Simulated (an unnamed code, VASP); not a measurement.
# Si3N4 in two plane-wave programs

Wanted: the spread between two codes on one cell, functional and k mesh.

Method: plane waves, with VASP 6.6.1 beside it; single point at r2SCAN and single point at LDA, in the unnamed code.

### Step 1. Starting point

Symmetry: P6_3/m, No. 176, hexagonal system. Conventional cell: a = 7.628 Å, b = 7.628 Å, c = 2.911 Å, α = 90.00°, β = 90.00°, γ = 120.00°. Nearest to Si lie 4 N at 1.73 to 1.74 Å. N has 3 Si at 1.73 Å nearest. N has 3 Si at 1.74 Å nearest. Farther neighbours and most contacts between anions are not listed.

As a file:

```cif
data_structure
_symmetry_space_group_name_H-M 'P6_3/m'
_symmetry_Int_Tables_number 176
_cell_length_a 7.6279
_cell_length_b 7.6279
_cell_length_c 2.9114
_cell_angle_alpha 90.000
_cell_angle_beta 90.000
_cell_angle_gamma 120.000
_cell_volume 146.70
loop_
_atom_site_label
_atom_site_type_symbol
_atom_site_symmetry_multiplicity
_atom_site_Wyckoff_symbol
_atom_site_fract_x
_atom_site_fract_y
_atom_site_fract_z
_atom_site_occupancy
Si1 Si 6 h 0.17396 0.76758 0.25000 1
N1 N 2 c 0.33333 0.66667 0.25000 1
N2 N 6 h 0.33003 0.02965 0.25000 1
```

### Step 2. VASP: single point, r2SCAN

A single point gives forces, pressure and levels at one fixed geometry, so differences don't come from the geometry; what else differs is listed under the comparison.

Lines of VASP's logs that name or quote its potential files are left out.

The input, INCAR:

```
SYSTEM = Si3N4
PREC = Accurate
ENCUT = 520
EDIFF = 1E-06
NELM = 100
ISMEAR = 0
SIGMA = 0.02
LREAL = .FALSE.
ALGO = Normal
METAGGA = R2SCAN
LASPH = .TRUE.
NBANDS = 46
LORBIT = 11
LWAVE = .FALSE.
LCHARG = .FALSE.
KPAR = 4
```

The input, POSCAR:

```
Si3N4
1.0
    7.6279389462     -0.0000000021      0.0000000000
   -3.8139694763      6.6059889094      0.0000000000
    0.0000000000      0.0000000000      2.9113792520
Si N
6 8
Direct
    0.1739618493      0.7675785540      0.2500000000
    0.4063832953      0.1739618493      0.7500000000
    0.2324214460      0.4063832953      0.2500000000
    0.8260381507      0.2324214460      0.7500000000
    0.5936167047      0.8260381507      0.2500000000
    0.7675785540      0.5936167047      0.7500000000
    0.3333333330      0.6666666670      0.2500000000
    0.6666666670      0.3333333330      0.7500000000
    0.3300264676      0.0296463643      0.2500000000
    0.3003801034      0.3300264676      0.7500000000
    0.9703536357      0.3003801034      0.2500000000
    0.6699735324      0.9703536357      0.7500000000
    0.6996198966      0.6699735324      0.2500000000
    0.0296463643      0.6996198966      0.7500000000
```

The input, KPOINTS:

```
Automatic mesh
0
Gamma
4 4 8
0 0 0
```

Potentials, in the order of the species: Si and N (PBE family, release 64).

The run is started by

```console
mpirun -np 4 vasp_std
```

Numbers of over 12 decimals in the logs are rounded to 6 here.

The log of the run:

```text
[banner, memory and clock lines left out]
running    4 mpi-ranks, on    1 nodes
 distrk:  each k-point on    1 cores,    4 groups
 distr:  one band on    1 cores,    1 groups

 POSCAR found type information on POSCAR SiN
 POSCAR found :  2 types and      14 ions
|                                                                             |
|               ----> ADVICE to this user running VASP <----                  |
|                                                                             |
|     You enforced a specific xc type in the INCAR file but a different       |
|     [... a line on the potential file left out ...]
|     I HOPE YOU KNOW WHAT YOU ARE DOING!                                     |
|                                                                             |

 LDA part: xc-table for (None), standard interpolation
 POSCAR, INCAR and KPOINTS ok, starting setup
 FFT: planning ... GRIDC
 FFT: planning ... GRID_SOFT
 FFT: planning ... GRID
 WAVECAR not read
 entering main loop
       N       E                     dE             d eps       ncg     rms          rms(c)
DAV:   1     0.250338846644E+03    0.25034E+03   -0.32438E+04  1840   0.133E+03
DAV:   2    -0.153909631361E+03   -0.40425E+03   -0.38491E+03  2366   0.283E+02
DAV:   3    -0.177296371121E+03   -0.23387E+02   -0.23234E+02  2368   0.714E+01
DAV:   4    -0.177633785223E+03   -0.33741E+00   -0.33645E+00  2304   0.936E+00
DAV:   5    -0.177641215495E+03   -0.74303E-02   -0.74254E-02  2274   0.133E+00    0.302E+01
DAV:   6    -0.143485300541E+03    0.34156E+02   -0.40224E+01  2236   0.252E+01    0.165E+01
DAV:   7    -0.144017591544E+03   -0.53229E+00   -0.51747E+00  2320   0.934E+00    0.729E+00
DAV:   8    -0.144146023761E+03   -0.12843E+00   -0.26772E-01  2164   0.263E+00    0.191E+00
DAV:   9    -0.144153089229E+03   -0.70655E-02   -0.81630E-02  2272   0.136E+00    0.490E-01
DAV:  10    -0.144153851846E+03   -0.76262E-03   -0.21471E-03  2210   0.259E-01    0.289E-01
DAV:  11    -0.144154543287E+03   -0.69144E-03   -0.11596E-03  2068   0.188E-01    0.474E-02
DAV:  12    -0.144154542903E+03    0.38370E-06   -0.45549E-05  2376   0.360E-02    0.358E-02
DAV:  13    -0.144154540142E+03    0.27609E-05   -0.11864E-05  2104   0.154E-02    0.124E-02
DAV:  14    -0.144154540093E+03    0.49002E-07   -0.10744E-06  1592   0.600E-03
   1 F= -.14415454E+03 E0= -.14415454E+03  d E =-.662610E-34
```

Hardware: 4 MPI ranks of Intel Xeon 6975P-C (Granite Rapids), shared host.

OUTCAR, selected parts (step 2):

```text
ion  position               nearest neighbor table
   1  0.174  0.768  0.250-   7 1.73  14 1.74  14 1.74   9 1.74   5 3.00   3 3.00   6 3.06   6 3.06
                             2 3.06   2 3.06
   2  0.406  0.174  0.750-   8 1.73   9 1.74   9 1.74  10 1.74   4 3.00   6 3.00   1 3.06   1 3.06
                             3 3.06   3 3.06
   3  0.232  0.406  0.250-   7 1.73  10 1.74  10 1.74  11 1.74   5 3.00   1 3.00   4 3.06   4 3.06
                             2 3.06   2 3.06
   4  0.826  0.232  0.750-   8 1.73  11 1.74  11 1.74  12 1.74   2 3.00   6 3.00   3 3.06   3 3.06
                             5 3.06   5 3.06
   5  0.594  0.826  0.250-   7 1.73  12 1.74  12 1.74  13 1.74   1 3.00   3 3.00   4 3.06   4 3.06
                             6 3.06   6 3.06
   6  0.768  0.594  0.750-   8 1.73  13 1.74  13 1.74  14 1.74   2 3.00   4 3.00   1 3.06   1 3.06
                             5 3.06   5 3.06
   7  0.333  0.667  0.250-   1 1.73   5 1.73   3 1.73
   8  0.667  0.333  0.750-   4 1.73   2 1.73   6 1.73
   9  0.330  0.030  0.250-   2 1.74   2 1.74   1 1.74
  10  0.300  0.330  0.750-   3 1.74   3 1.74   2 1.74
  11  0.970  0.300  0.250-   4 1.74   4 1.74   3 1.74
  12  0.670  0.970  0.750-   5 1.74   5 1.74   4 1.74
  13  0.700  0.670  0.250-   6 1.74   6 1.74   5 1.74
  14  0.030  0.700  0.750-   1 1.74   1 1.74   6 1.74

  LATTYP: Found a hexagonal cell.
 ALAT       =     7.6279389462
 C/A-ratio  =     0.3816731194

 Subroutine GETGRP returns: Found 12 space group operations
 (whereof  6 operations were pure point group operations)

The static configuration has the point symmetry S_6 .
 The point group associated with its full space group is C_6h.

 Found     20 irreducible k-points:

   k-points           NKPTS =     20   k-points in BZ     NKDIM =     20   number of bands    NBANDS=     46

   dimension x,y,z NGX =    60 NGY =   60 NGZ =   24
   dimension x,y,z NGXF=   120 NGYF=  120 NGZF=   48

   ENCUT  =  520.0 eV  38.22 Ry    6.18 a.u.  14.18 14.18  5.41*2*pi/ulx,y,z

   NELECT =      64.0000    total number of electrons

 k-points in reciprocal lattice and weights: Automatic mesh
   0.00000000  0.00000000  0.00000000       0.008
   0.25000000  0.00000000  0.00000000       0.047
   0.50000000  0.00000000  0.00000000       0.023
   0.25000000  0.25000000  0.00000000       0.047
   0.00000000  0.00000000  0.12500000       0.016
   0.25000000  0.00000000  0.12500000       0.094
   0.50000000  0.00000000  0.12500000       0.047
   0.25000000  0.25000000  0.12500000       0.094
   0.00000000  0.00000000  0.25000000       0.016
[...]
0.50000000  0.00000000  0.50000000       0.023
   0.25000000  0.25000000  0.50000000       0.047

 average (electrostatic) potential at core
       1 -85.4021       2 -85.4021       3 -85.4021       4 -85.4021       5 -85.4021
       6 -85.4021       7 -63.4870       8 -63.4870       9 -63.8372      10 -63.8372
      11 -63.8372      12 -63.8372      13 -63.8372      14 -63.8372

 E-fermi :   6.5969

 k-point     1 :       0.0000    0.0000    0.0000
  band No.  band energies     occupation
    ...
     28       5.1327      2.00000
     29       5.1327      2.00000
     30       5.9694      2.00000
     31       6.0446      2.00000
     32       6.2359      2.00000
     33      11.4145      0.00000
     34      11.6566      0.00000
     35      11.9871      0.00000
     36      11.9871      0.00000
     37      12.3050      0.00000
    ...

 k-point     2 :       0.2500    0.0000    0.0000
  band No.  band energies     occupation
    ...
     28       4.8317      2.00000
     29       5.0879      2.00000
     30       5.8729      2.00000
     31       6.0241      2.00000
     32       6.2186      2.00000
     33      11.5583      0.00000
     34      11.8319      0.00000
     35      12.0076      0.00000
     36      12.0259      0.00000
     37      12.4322      0.00000
    ...

 k-point     3 :       0.5000    0.0000    0.0000
  band No.  band energies     occupation
    ...
     28       4.7179      2.00000
     29       5.0808      2.00000
     30       5.6528      2.00000
     31       6.1022      2.00000
     32       6.1784      2.00000
     33      11.6830      0.00000
     34      11.8034      0.00000
     35      11.9767      0.00000
     36      12.3649      0.00000
     37      12.7396      0.00000
    ...

  Total       -2.1742038     -2.1742038     -2.1377906     -0.0000011      0.0000000      0.0000000
  in kB      -23.7447172    -23.7447172    -23.3470451     -0.0000122      0.0000000      0.0000000
  external PRESSURE =     -23.6121598 kB  Pullay stress =       0.0000000 kB

  energy-cutoff  :      520.00
  volume of cell :      146.70
      direct lattice vectors                 reciprocal lattice vectors
     7.627938946 -0.000000002  0.000000000     0.131097012  0.075688895  0.000000000
    -3.813969476  6.605988909  0.000000000     0.000000000  0.151377790  0.000000000
     0.000000000  0.000000000  2.911379252     0.000000000  0.000000000  0.343479813

 POSITION                                       TOTAL-FORCE (eV/Angst)
 -----------------------------------------------------------------------------------
     -1.60055      5.07062      0.72784        -0.006395      0.072377     -0.000000
      2.43638      1.14919      2.18353        -0.065878      0.030650     -0.000000
      0.22296      2.68456      0.72784        -0.059483     -0.041727     -0.000000
      5.41452      1.53537      2.18353         0.006395     -0.072377     -0.000000
      1.37759      5.45680      0.72784         0.065878     -0.030650     -0.000000
      3.59101      3.92143      2.18353         0.059483      0.041727      0.000000
     -0.00000      4.40399      0.72784         0.000000     -0.000000     -0.000000
      3.81397      2.20200      2.18353        -0.000000     -0.000000      0.000000
      2.40435      0.19584      0.72784        -0.014955      0.039890     -0.000000
      1.03257      2.18015      2.18353        -0.042023      0.006994      0.000000
      6.25616      1.98431      0.72784        -0.027068     -0.032896     -0.000000
      1.40962      6.41015      2.18353         0.014955     -0.039890     -0.000000
      2.78140      4.42584      0.72784         0.042023     -0.006994      0.000000
     -2.44219      4.62168      2.18353         0.027068      0.032896      0.000000
 -----------------------------------------------------------------------------------
    total drift:                               -0.000000      0.000000     -0.000000

  FREE ENERGIE OF THE ION-ELECTRON SYSTEM (eV)
  ---------------------------------------------------
  free  energy   TOTEN  =      -144.1545400930 eV

  energy  without entropy=     -144.1545400930  energy(sigma->0) =     -144.15454009

 total charge
# of ion       s       p       d       tot
------------------------------------------
    1        0.664   0.970   0.000   1.634
    2        0.664   0.970   0.000   1.634
    3        0.664   0.970   0.000   1.634
    4        0.664   0.970   0.000   1.634
    5        0.664   0.970   0.000   1.634
    6        0.664   0.970   0.000   1.634
    7        1.233   2.765   0.000   3.998
    8        1.233   2.765   0.000   3.998
    9        1.229   2.752   0.000   3.981
   10        1.229   2.752   0.000   3.981
   11        1.229   2.752   0.000   3.981
   12        1.229   2.752   0.000   3.981
   13        1.229   2.752   0.000   3.981
   14        1.229   2.752   0.000   3.981
--------------------------------------------------
tot         13.827  27.863   0.000  41.690

[... 3 further parts left out ...]
```

The run ends at a pressure of -2.36 GPa, with forces up to 0.073 eV/Å.

### Step 3. The unnamed code: single point, r2SCAN

The unnamed code runs on its default PAW (the set named soft_2) files.

The same cell, functional, mesh and smearing now go to the unnamed code, which takes its cutoff from its data sets.

The input, input.yaml:

```yaml
crystal:
  lattice:
    - [7.6279389462, -2.1e-09, 0.0]
    - [-3.8139694763, 6.6059889094, 0.0]
    - [0.0, 0.0, 2.911379252]
  atoms:
    - { symbol: Si, position: [0.1739618493, 0.767578554, 0.25] }
    - { symbol: Si, position: [0.4063832953, 0.1739618493, 0.75] }
    - { symbol: Si, position: [0.232421446, 0.4063832953, 0.25] }
    - { symbol: Si, position: [0.8260381507, 0.232421446, 0.75] }
    - { symbol: Si, position: [0.5936167047, 0.8260381507, 0.25] }
    - { symbol: Si, position: [0.767578554, 0.5936167047, 0.75] }
    - { symbol: "N", position: [0.333333333, 0.666666667, 0.25] }
    - { symbol: "N", position: [0.666666667, 0.333333333, 0.75] }
    - { symbol: "N", position: [0.3300264676, 0.0296463643, 0.25] }
    - { symbol: "N", position: [0.3003801034, 0.3300264676, 0.75] }
    - { symbol: "N", position: [0.9703536357, 0.3003801034, 0.25] }
    - { symbol: "N", position: [0.6699735324, 0.9703536357, 0.75] }
    - { symbol: "N", position: [0.6996198966, 0.6699735324, 0.25] }
    - { symbol: "N", position: [0.0296463643, 0.6996198966, 0.75] }
hamiltonian:
  xc: r2scan
  pseudopotentials: { kind: paw }
kpoints:
  mp_grid: { grid: [4, 4, 8] }
scf:
  occupations: { method: gaussian, width: 0.02 }
  n_extra_bands: 7
output:
  forces: true
  stress: true
  eigenvalues: true
```

The run is started by

```console
dft run input.yaml --threads 8 --pin off --max-ram 18432MiB --backend cpu --events-out ev --progress --plain --runs-dir out
```

The log of the run:

```text
Warning: the atoms were moved onto the symmetric positions of the space group found under crystal.symmetry.tolerance 1.0e-5 (fractional; no operation is sought that the atoms, as they stand in a round, miss by more than twice it, and no atom is moved by as much as it), and the run uses the moved positions. Before a round's move an operation carried an atom to 7.63e-9 Å from where it should land, the largest such dist [...]
scf.n_extra_bands = 7 over 32 filled bands (N_el = 64.0): the run solves 39 bands
Engine: dft, aarch64-unknown-linux-gnu
Pseudopotentials: kind: paw
Pseudopotential: Si, paw, valence charge 4, recommended cutoff 500 eV (meta_gga), Si.paw
Pseudopotential: N, paw, valence charge 5, recommended cutoff 500 eV (meta_gga), N.paw
Functional definition: r2SCAN
  parameter k0 = 0.174
  parameter k1 = 0.065
  parameter a1 = 4.9479
  exchange = r2scan_x(k0 = k0, k1 = k1, a1 = a1)
  correlation = r2scan_c
Crystal: 14 atoms, lattice volume = 146.705 Å³
Basis set: ecut = 500 eV, 3731 PW (Γ), exchange–correlation on 240×240×96 points (64 copies of the dense FFT grid, shifted against one another)
Bands: 39, of which v1, the nominal top of the filled ones, is band 32 counted from 1 (31 counted from 0)
Symmetry: 12 space group operations
Space group: P63/m (ITA 176), of the structure as read, at distance tolerance 5.3e-5 Å
k-points: 20 of 128
Non-local potential: Si, projectors of the file, l = 0: 2, l = 1: 2, l = 2: 2
Non-local potential: N, projectors of the file, l = 0: 2, l = 1: 2, l = 2: 1
PAW form: soft (Blöchl's): semilocal exchange-correlation on the pseudo side does not see the compensation charge
PAW frozen core: Si, regenerated for the run's functional (the file was generated under x = pbe(κ = 0.804, μ = 0.219515), c = pbe(β = 0.066725))
PAW frozen core: N, regenerated for the run's functional (the file was generated under x = pbe(κ = 0.804, μ = 0.219515), c = pbe(β = 0.066725))
PAW one-centre angular grid: Si, 302 points (default); XC on 160 Gauss nodes
PAW one-centre angular grid: N, 302 points (default); XC on 160 Gauss nodes
Initial density: superposition of atomic densities (neutral atoms: chi_scale 0, normalization atom), corrected by the library's trained network
Initial wavefunctions: pseudopotential atomic-orbital guess
Functional: x = r2scan, c = r2scan; τ floored in thin density (d = 2e-4 eV/Å³)
SCF iter   1: F=—  HF=-6930.439617 eV  |F-HF|=—  |Δ(HF+E_count)|=         —  Δρ=7.87e-3  dr2=8.55e-2  dr2_τ=1.58e0  ethr=1.77e-3  ⟨swp⟩=10.8  Hψ=4394  notcnv=0
preconditioner: auto → Resta (q_TF=auto, 2.376 Å⁻¹)  ε∞=4.0  [insulator: Δε(μ)=5.015 eV  Ē_g=14.168 eV  σ=0.020 eV  W_gap=1.00  n_scr=32 (ndim 8)  ℏωp=24.5 eV  f_vac=0.034  D(μ)=0.00/eV (n_scr^D=0)  ε∞_Penn≈4.0]
SCF iter   2: F=—  HF=-6930.844525 eV  |F-HF|=—  |Δ(HF+E_count)|=   4.05e-1  Δρ=5.60e-3  dr2=3.26e-2  dr2_τ=8.48e-4  ethr=1.34e-4  ⟨swp⟩=3.2  Hψ=1793  notcnv=0  defer=41
SCF iter   3: F=—  HF=-6930.840291 eV  |F-HF|=—  |Δ(HF+E_count)|=   4.23e-3  Δρ=6.85e-4  dr2=3.62e-4  dr2_τ=1.79e-4  ethr=5.09e-5  ⟨swp⟩=2.0  Hψ=1318  notcnv=0  defer=41
SCF iter   4: F=—  HF=-6930.840561 eV  |F-HF|=—  |Δ(HF+E_count)|=   2.70e-4  Δρ=2.05e-4  dr2=4.66e-5  dr2_τ=6.78e-6  ethr=5.66e-7  ⟨swp⟩=2.0  Hψ=1385  notcnv=0  defer=41
SCF iter   5: F=—  HF=-6930.840437 eV  |F-HF|=—  |Δ(HF+E_count)|=   1.24e-4  Δρ=8.80e-5  dr2=9.84e-6  dr2_τ=1.71e-6  ethr=7.28e-8  ⟨swp⟩=2.0  Hψ=1376  notcnv=0  defer=41
SCF iter   6: F=—  HF=-6930.840438 eV  |F-HF|=—  |Δ(HF+E_count)|=   3.84e-7  Δρ=1.60e-5  dr2=5.33e-7  dr2_τ=2.16e-8  ethr=1.54e-8  ⟨swp⟩=2.0  Hψ=1284  notcnv=0  defer=41
SCF iter   7: F=-6930.840438 eV  HF=-6930.840438 eV  |F-HF|=8.47e-9  |Δ(HF+E_count)|=   2.16e-7  Δρ=5.51e-6  dr2=5.78e-8  dr2_τ=1.72e-9  ethr=1.56e-10  ⟨swp⟩=12.8  Hψ=3801  notcnv=0
SCF 1 converged in 7 iterations: F = -6930.840438 eV  dr2 = 5.78e-8
  greatest PAW one-centre occupation: 0.798 electrons in one spin orbital (limit 2), on the N atom at site 7 (counted from 0), in its partial waves of l = 0
SCF converged after 7 iterations
Free energy (F): -6930.840438 eV
Harris-Foulkes:  -6930.840438 eV  (|F-HF|=8.47e-9)
Internal energy: -6930.840438 eV  (E = F + TS)
E sigma→0 (E₀):  -6930.840438 eV
Fermi energy:    10.431195 eV
--- Per-component energies (eV) ---
  E_band       = 24.281734
  E_kinetic    = 1356.945049
  E_local      = -2157.823163  (includes V_loc(G=0)·N_el)
  E_nonlocal   = 498.225986
  E_hartree    = 726.792426
  E_xc         = -803.470207
  E_vxc        = -1002.166852  (∫ρ·V_xc dr)
  E_paw        = -4152.864988  (= ΣΔE_a)
  E_vpaw       = -178.470108  (= ΣTr[D̂ρ^β])
  E_aug_tail   = 0.000166  (compensation charges beyond the density's cutoff)
  E_vtau       = 53.986707  (kinetic-family band-sum trace: ∫τ·v_τ [+ j·A + Jᵃ·Aᵃ] dr)
  E_ewald      = -2397.950593
  E_core_change = -0.695115  (= ΣΔE_core)
  E_smearing   = -0.000000  (= −TS)
  E_closure    = -0.000000  (closes the sum)
  Σ components = -6930.840438   (vs F -6930.840438, Δ=0.00e0)
--- Forces (eV/Å), atoms counted from 1 ---
  atom   1  Si    -0.00547901     0.07106820     0.00000000
  atom   2  Si    -0.06428637     0.03078913     0.00000000
  atom   3  Si    -0.05880736    -0.04027906     0.00000000
  atom   4  Si     0.00547901    -0.07106820     0.00000000
  atom   5  Si     0.06428637    -0.03078913     0.00000000
  atom   6  Si     0.05880736     0.04027906     0.00000000
  atom   7  N     -0.00000000    -0.00000000     0.00000000
  atom   8  N      0.00000000    -0.00000000     0.00000000
  atom   9  N     -0.01429849     0.04033590     0.00000000
  atom  10  N     -0.04208116     0.00778509     0.00000000
  atom  11  N     -0.02778266    -0.03255081     0.00000000
  atom  12  N      0.01429849    -0.04033590     0.00000000
  atom  13  N      0.04208116    -0.00778509     0.00000000
  atom  14  N      0.02778266     0.03255081     0.00000000
  max |Σ_I F_I| component: 2.08e-17 eV/Å
--- Stress (GPa, compression-positive) ---
       -2.234237      -0.000007       0.000000
        0.000007      -2.234237       0.000000
        0.000000       0.000000      -2.142179
  P = ⅓ Tr σ = -2.2036 GPa (-22.036 kbar)
--- Band table (eV; the first three rows and the last of 20) ---
  k-point 0: bands = [... 28 lower, 6.6432, 7.4734, 7.5505, 7.7406, 12.9273, 13.1375, 13.4924, 13.4924, ... 3 higher]
  k-point 1: bands = [... 28 lower, 6.6724, 6.8435, 7.0311, 7.9350, 13.7476, 14.0804, 14.3703, 14.3703, ... 3 higher]
  k-point 2: bands = [... 28 lower, 6.3352, 6.6077, 6.6077, 7.8735, 14.2882, 14.2882, 14.9329, 15.3603, ... 3 higher]
  k-point 19: bands = [... 28 lower, 6.4622, 6.4622, 6.8237, 6.8237, 13.4646, 13.4646, 14.2563, 14.2563, ... 3 higher]
```

It took 5.3 s on 8 threads of Arm Neoverse N1, shared host; peak memory 1.1 GiB; 38 s of CPU time.

The run ends at a pressure of -2.20 GPa, with forces up to 0.071 eV/Å.

(Continued in part 2 of 2.)

[Lines on the potential files, build, host, timing and source positions are cut from VASP's logs without a mark.]

[Logs are printed without paths, hosts, clocks, repeated set-up lines and the standing remarks that a program may print on its own settings, such as how far it seeks lower states.]

[Hosts, paths, dates, database ids (printed as entryN), source tags and the programs' standing remarks are cut or masked in the printed files.]
